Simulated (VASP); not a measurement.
# CrB2 (P6/mmm) in VASP: further runs

Runs on CrB2. Level: PBE. Tasks: single point, relaxation of cell and atoms.

All numbers are computed with VASP 6.6.1; they aren't measurements. Logs are shortened: lines on timing, memory, paths and dates and some standing lists are left out, and cuts for length are marked.

**1. Starting point**

Symmetry: P6/mmm, No. 191, hexagonal system. The conventional cell has a = 2.976 Å, b = 2.976 Å, c = 2.938 Å, α = 90.00°, β = 90.00°, γ = 120.00°. Around Cr (site symmetry 6/mmm) lie 12 B at 2.26 Å. B (site symmetry -6m2) has 3 B at 1.72 Å as nearest neighbours.

**2. Single point, PBE**

The input, INCAR:

```
ALGO     = Normal         # electronic algorithm
EDIFF    = 1E-7           # SCF threshold, eV
ENCUT    = 520            # plane-wave cutoff, eV
GGA      = PE             # functional
ISIF     = 2              # what is computed and relaxed
ISMEAR   = 0              # smearing method
LASPH    = T              # aspherical terms in the spheres
LCHARG   = F              # write CHGCAR
LREAL    = F              # projectors in reciprocal space
LWAVE    = F              # write WAVECAR
NBANDS   = 16             # bands
NELM     = 100            # most SCF steps
PREC     = Accurate       # precision mode
SIGMA    = 0.05           # smearing width, eV
```

The input, KPOINTS:

```
k-points
0
Gamma
  16 16 14
```

The input, POSCAR:

```
CrB2
1.0
    2.9755774665      0.0000000000      0.0000000000
   -1.4877887333      2.5769256769      0.0000000000
    0.0000000000      0.0000000000      2.9381852203
Cr B
1 2
Direct
    0.0000000000      0.0000000000      0.0000000000
    0.3333333333      0.6666666667      0.5000000000
    0.6666666667      0.3333333333      0.5000000000
```

Potentials or basis: VASP PAW PBE potentials, release 64 (Cr_pv, B).

Command:

```bash
$ cat potpaw_PBE.64/Cr_pv/POTCAR potpaw_PBE.64/B/POTCAR > POTCAR
$ mpirun -np 1 vasp_std > vasp.out
```

OUTCAR:

```text
EDIFF = 1E-7
   ENCUT = 520
   GGA = PE
   ISIF = 2
   ISMEAR = 0
   LASPH = T
   LREAL = F
   NELM = 100
   PREC = Accurate

 ion  position               nearest neighbor table
   1  0.000  0.000  0.000-   2 2.26   3 2.26   2 2.26   3 2.26   3 2.26   3 2.26   2 2.26   2 2.26
                             3 2.26   3 2.26   2 2.26   2 2.26
   2  0.333  0.667  0.500-   3 1.72   3 1.72   3 1.72   1 2.26   1 2.26   1 2.26   1 2.26   1 2.26
                             1 2.26
   3  0.667  0.333  0.500-   2 1.72   2 1.72   2 1.72   1 2.26   1 2.26   1 2.26   1 2.26   1 2.26
                             1 2.26

  LATTYP: Found a hexagonal cell.
 ALAT       =     2.9755774665
 C/A-ratio  =     0.9874336170

  Lattice vectors:

 A1 = (   2.9755774665,   0.0000000000,   0.0000000000)
 A2 = (  -1.4877887333,   2.5769256769,   0.0000000000)
 A3 = (   0.0000000000,   0.0000000000,   2.9381852203)

Analysis of symmetry for initial positions (statically):
=====================================================================
 Subroutine PRICEL returns:
 Original cell was already a primitive cell.

 Routine SETGRP: Setting up the symmetry group for a
 hexagonal supercell.

 Subroutine GETGRP returns: Found 24 space group operations
 (whereof 24 operations were pure point group operations)
 out of a pool of 24 trial point group operations.

The static configuration has the point symmetry D_6h.

Analysis of symmetry for dynamics (positions and initial velocities):
=====================================================================
 Subroutine PRICEL returns:
 Original cell was already a primitive cell.

 Routine SETGRP: Setting up the symmetry group for a
 hexagonal supercell.

 Subroutine GETGRP returns: Found 24 space group operations
 (whereof 24 operations were pure point group operations)
 out of a pool of 24 trial point group operations.

The dynamic configuration has the point symmetry D_6h.

 Subroutine INISYM returns: Found 24 space group operations
 (whereof 24 operations are pure point group operations),
 and found     1 'primitive' translations

----------------------------------------------------------------------------------------

                                     Primitive cell

  volume of cell :      22.5295

  direct lattice vectors                    reciprocal lattice vectors
     2.975577466  0.000000000  0.000000000     0.336069221  0.194029655  0.000000000
    -1.487788733  2.576925677  0.000000000     0.000000000  0.388059310  0.000000000
     0.000000000  0.000000000  2.938185220     0.000000000  0.000000000  0.340346141

  length of vectors
     2.975577466  2.975577467  2.938185220     0.388059310  0.388059310  0.340346141

  position of ions in fractional coordinates (direct lattice)
     0.000000000  0.000000000  0.000000000
     0.333333333  0.666666667  0.500000000
     0.666666667  0.333333333  0.500000000

  ion indices of the primitive-cell ions
   primitive index   ion index
                 1           1
                 2           2
                 3           3

----------------------------------------------------------------------------------------

 KPOINTS: k-points

Automatic generation of k-mesh.
 Grid dimensions read from file:
 generate k-points for:   16   16   14

 Generating k-lattice:

  Cartesian coordinates                     Fractional coordinates (reciprocal lattice)
     0.021004326  0.012126853  0.000000000     0.062500000  0.000000000  0.000000000
     0.000000000  0.024253707  0.000000000     0.000000000  0.062500000  0.000000000
     0.000000000  0.000000000  0.024310439     0.000000000  0.000000000  0.071428571

  Length of vectors
     0.024253707  0.024253707  0.024310439

  Shift w.r.t. Gamma in fractional coordinates (k-lattice)
     0.000000000  0.000000000  0.000000000

 Subroutine IBZKPT returns following result:
 ===========================================

 Found    240 irreducible k-points:

 Following reciprocal coordinates:
            Coordinates               Weight
  0.000000  0.000000  0.000000      1.000000
  0.062500  0.000000  0.000000      6.000000
  0.125000  0.000000  0.000000      6.000000
  0.187500  0.000000  0.000000      6.000000
  0.250000  0.000000  0.000000      6.000000
  0.312500  0.000000  0.000000      6.000000
[... 16 lines left out ...]
  0.187500  0.187500  0.000000      6.000000
  0.250000  0.187500  0.000000     12.000000
 [... further k-points ...]
   k-points           NKPTS =    240   k-points in BZ     NKDIM =    240   number of bands    NBANDS=     16
   number of dos      NEDOS =    301   number of ions     NIONS =      3
   total plane-waves  NPLWV =  13824
   dimension x,y,z NGX =    24 NGY =   24 NGZ =   24
   dimension x,y,z NGXF=    48 NGYF=   48 NGZF=   48
   ions per type =               1   2
   NGX,Y,Z   is equivalent  to a cutoff of  13.41, 13.41, 13.58 a.u.
   NGXF,Y,Z  is equivalent  to a cutoff of  26.82, 26.82, 27.16 a.u.
 SYSTEM =  unknown system
   PREC   = accura    normal or accurate (medium, high low for compatibility)
   ISTART =      0    job   : 0-new  1-cont  2-samecut
   ICHARG =      2    charge: 1-file 2-atom 10-const
   ISPIN  =      1    spin polarized calculation?
   LNONCOLLINEAR =      F non collinear calculations
   LSORBIT =      F    spin-orbit coupling
   LASPH  =      T    aspherical Exc in radial PAW
   ENCUT  =  520.0 eV  38.22 Ry    6.18 a.u.   5.53  5.53  5.46*2*pi/ulx,y,z
   NELM   =    100;   NELMIN=  2; NELMDL= -5     # of ELM steps
   EDIFF  = 0.1E-06   stopping-criterion for ELM
   LREAL  =      F    real-space projection
   EDIFFG = 0.1E-05   stopping-criterion for IOM
   NSW    =      0    number of steps for IOM
   IBRION =     -1    ionic relax: 0-MD 1-quasi-New 2-CG
   NFREE  =      0    steps in history (QN), initial steepest desc. (CG)
   ISIF   =      2    stress and relaxation
   ISYM   =      2    0-nonsym 1-usesym 2-fastsym
   POTIM  = 0.5000    time-step for ionic-motion
   TEBEG  =    0.0;   TEEND  =   0.0 temperature during run
   PSTRESS=    0.0 pullay stress
   NELECT =      18.0000    total number of electrons
   NUPDOWN=      -1.0000    fix difference up-down
   EMIN   =  10.00;   EMAX   =-10.00  energy-range for DOS
   EFERMI =   0.00;   METHOD = LEGACY
   ISMEAR =     0;   SIGMA  =   0.05  broadening in eV -4-tet -1-fermi 0-gaus
   EFERMI_NEDOS =   21; number of points for ismear=-14 and -15
   IALGO  =     38    algorithm
   IMIX   =      4    mixing-type and parameters
     AMIX     =   0.40;   BMIX     =  1.00
     AMIX_MAG =   1.60;   BMIX_MAG =  1.00
  volume/ion in A,a.u.               =       7.51        50.68
  Fermi-wavevector in a.u.,A,eV,Ry     =   1.519083  2.870651 31.396991  2.307614
  Thomas-Fermi vector in A             =   2.628117
   LORBIT       =      0    0 simple, 1 ext, 2 COOP (PROOUT), +10 PAW based schemes
   GGA     = PE    functional components
   LHFCALC =     F    Hartree Fock is set to
   AEXX    =    0.0000 exact exchange contribution
   IVDW    =     0    specifies the selected vdW correction
   LEPSILON=     F    determine dielectric tensor
   LRPA    =     F    only Hartree local field effects (RPA)
 non-spin polarized calculation
 Gauss-broadening in eV      SIGMA  =   0.05
  energy-cutoff  :      520.00
  volume of cell :       22.53
 maximum number of plane-waves:       634
 NGX is ok and might be reduce to    24
   NGX = 11   NGY = 11   NGZ = 11

 number of electron      17.9999995 magnetization

 Free energy of the ion-electron system (eV)
  ---------------------------------------------------
  ext. energy  EPLUGINS =         0.00000000
  ---------------------------------------------------
  free energy    TOTEN  =       -23.91775772 eV

  energy without entropy =      -23.91498808  energy(sigma->0) =      -23.91637290

 E-fermi :  11.1357     XC(G=0): -13.4300

 val. band max:       11.1291043783   @ k =   0.2500   0.1875   0.0714
 cond. band min:      11.1388116474   @ k =   0.0625   0.0625   0.4286
 fundamental gap:      0.0097072691
 Fermi energy:        11.1356828176

 k-point     1 :       0.0000    0.0000    0.0000
  band No.  band energies     occupation
      1     -32.7282      2.00000
      2     -32.5232      2.00000
      3     -32.5232      2.00000
      4      -4.1115      2.00000
      5       6.8019      2.00000
      6       6.8019      2.00000
[... 8 lines left out ...]
     15      17.6295      0.00000
     16      17.9416      0.00000

 k-point     2 :       0.0625    0.0000    0.0000
  band No.  band energies     occupation
      1     -32.7272      2.00000
      2     -32.5300      2.00000
      3     -32.5248      2.00000
      4      -4.0353      2.00000
      5       6.6163      2.00000
      6       6.8035      2.00000
[... 8 lines left out ...]
     15      17.8413      0.00000
     16      17.9420      0.00000

 k-point     3 :       0.1250    0.0000    0.0000
  band No.  band energies     occupation
      1     -32.7244      2.00000
      2     -32.5491      2.00000
      3     -32.5294      2.00000
      4      -3.8086      2.00000
      5       6.0882      2.00000
      6       6.8034      2.00000
[... 8 lines left out ...]
     15      17.9433      0.00000
     16      18.5126      0.00000

 k-point     4 :       0.1875    0.0000    0.0000
  band No.  band energies     occupation
      1     -32.7202      2.00000
      2     -32.5778      2.00000
      3     -32.5363      2.00000
      4      -3.4368      2.00000
      5       5.3023      2.00000
      6       6.7904      2.00000
[... 8 lines left out ...]
     15      19.0018      0.00000
     16      19.3887      0.00000
[... 324 lines left out ...]
 k-point    22 :       0.4375    0.1250    0.0000
  band No.  band energies     occupation
      1     -32.7015      2.00000
      2     -32.6899      2.00000
      3     -32.5818      2.00000
      4       0.4016      2.00000
      5       0.4359      2.00000
      6       4.9712      2.00000
[... 8 lines left out ...]
     15      19.1516      0.00000
     16      19.3791      0.00000

 k-point    23 :       0.1875    0.1875    0.0000
  band No.  band energies     occupation
      1     -32.7092      2.00000
      2     -32.6398      2.00000
      3     -32.5672      2.00000
      4      -2.1522      2.00000
      5       3.7166      2.00000
      6       5.1234      2.00000
[... 8 lines left out ...]
     15      19.6559      0.00000
     16      19.7098      0.00000

 k-point    24 :       0.2500    0.1875    0.0000
  band No.  band energies     occupation
      1     -32.7053      2.00000
      2     -32.6585      2.00000
      3     -32.5811      2.00000
      4      -1.4724      2.00000
      5       2.9692      2.00000
      6       4.5328      2.00000
[... 8 lines left out ...]
     15      19.7730      0.00000
     16      19.8136      0.00000

 [... further k-points ...]

------------------------ aborting loop because EDIFF is reached ----------------------------------------

  FORCE on cell =-STRESS in cart. coord.  units (eV):
  Direction    XX          YY          ZZ          XY          YZ          ZX
  --------------------------------------------------------------------------------------
  -------------------------------------------------------------------------------------
  Total        0.0189703      0.0189703     -0.0153325     -0.0000000     -0.0000000     -0.0000000
  in kB        1.3490652      1.3490652     -1.0903602     -0.0000000     -0.0000000     -0.0000000
  external PRESSURE =       0.5359234 kB  Pullay stress =       0.0000000 kB

 VOLUME and BASIS-vectors are now :
 -----------------------------------------------------------------------------
  energy-cutoff  :      520.00
  volume of cell :       22.53
      direct lattice vectors                 reciprocal lattice vectors
     2.975577466  0.000000000  0.000000000     0.336069221  0.194029655  0.000000000
    -1.487788733  2.576925677  0.000000000     0.000000000  0.388059310  0.000000000
     0.000000000  0.000000000  2.938185220     0.000000000  0.000000000  0.340346141

 POSITION                                       TOTAL-FORCE (eV/Angst)
 -----------------------------------------------------------------------------------
      0.00000      0.00000      0.00000        -0.000000      0.000000      0.000000
     -0.00000      1.71795      1.46909        -0.000000      0.000000     -0.000000
      1.48779      0.85898      1.46909         0.000000      0.000000      0.000000
 -----------------------------------------------------------------------------------
    total drift:                               -0.000000      0.000000      0.000000

  FREE ENERGIE OF THE ION-ELECTRON SYSTEM (eV)
  ---------------------------------------------------
  free  energy   TOTEN  =       -23.9177577214 eV

  energy  without entropy=      -23.9149880753  energy(sigma->0) =      -23.91637290
```

Wall time 26 s (1 thread of Intel Xeon 6975P-C (Granite Rapids), shared host); peak memory 0.2 GiB.

Results:

```
Free energy            : -23.9178 eV
Pressure               : 0.1 GPa
Band gap on the k mesh : none (metal or under the smearing width)
```

Stress tensor (GPa, compression positive):
```
 0.13  0.00  0.00
 0.00  0.13  0.00
 0.00  0.00 -0.11
```

Spin polarisation is off, so any magnetic state and its effect on volume and gap are missing.

(Continued in part 2 of 2.)
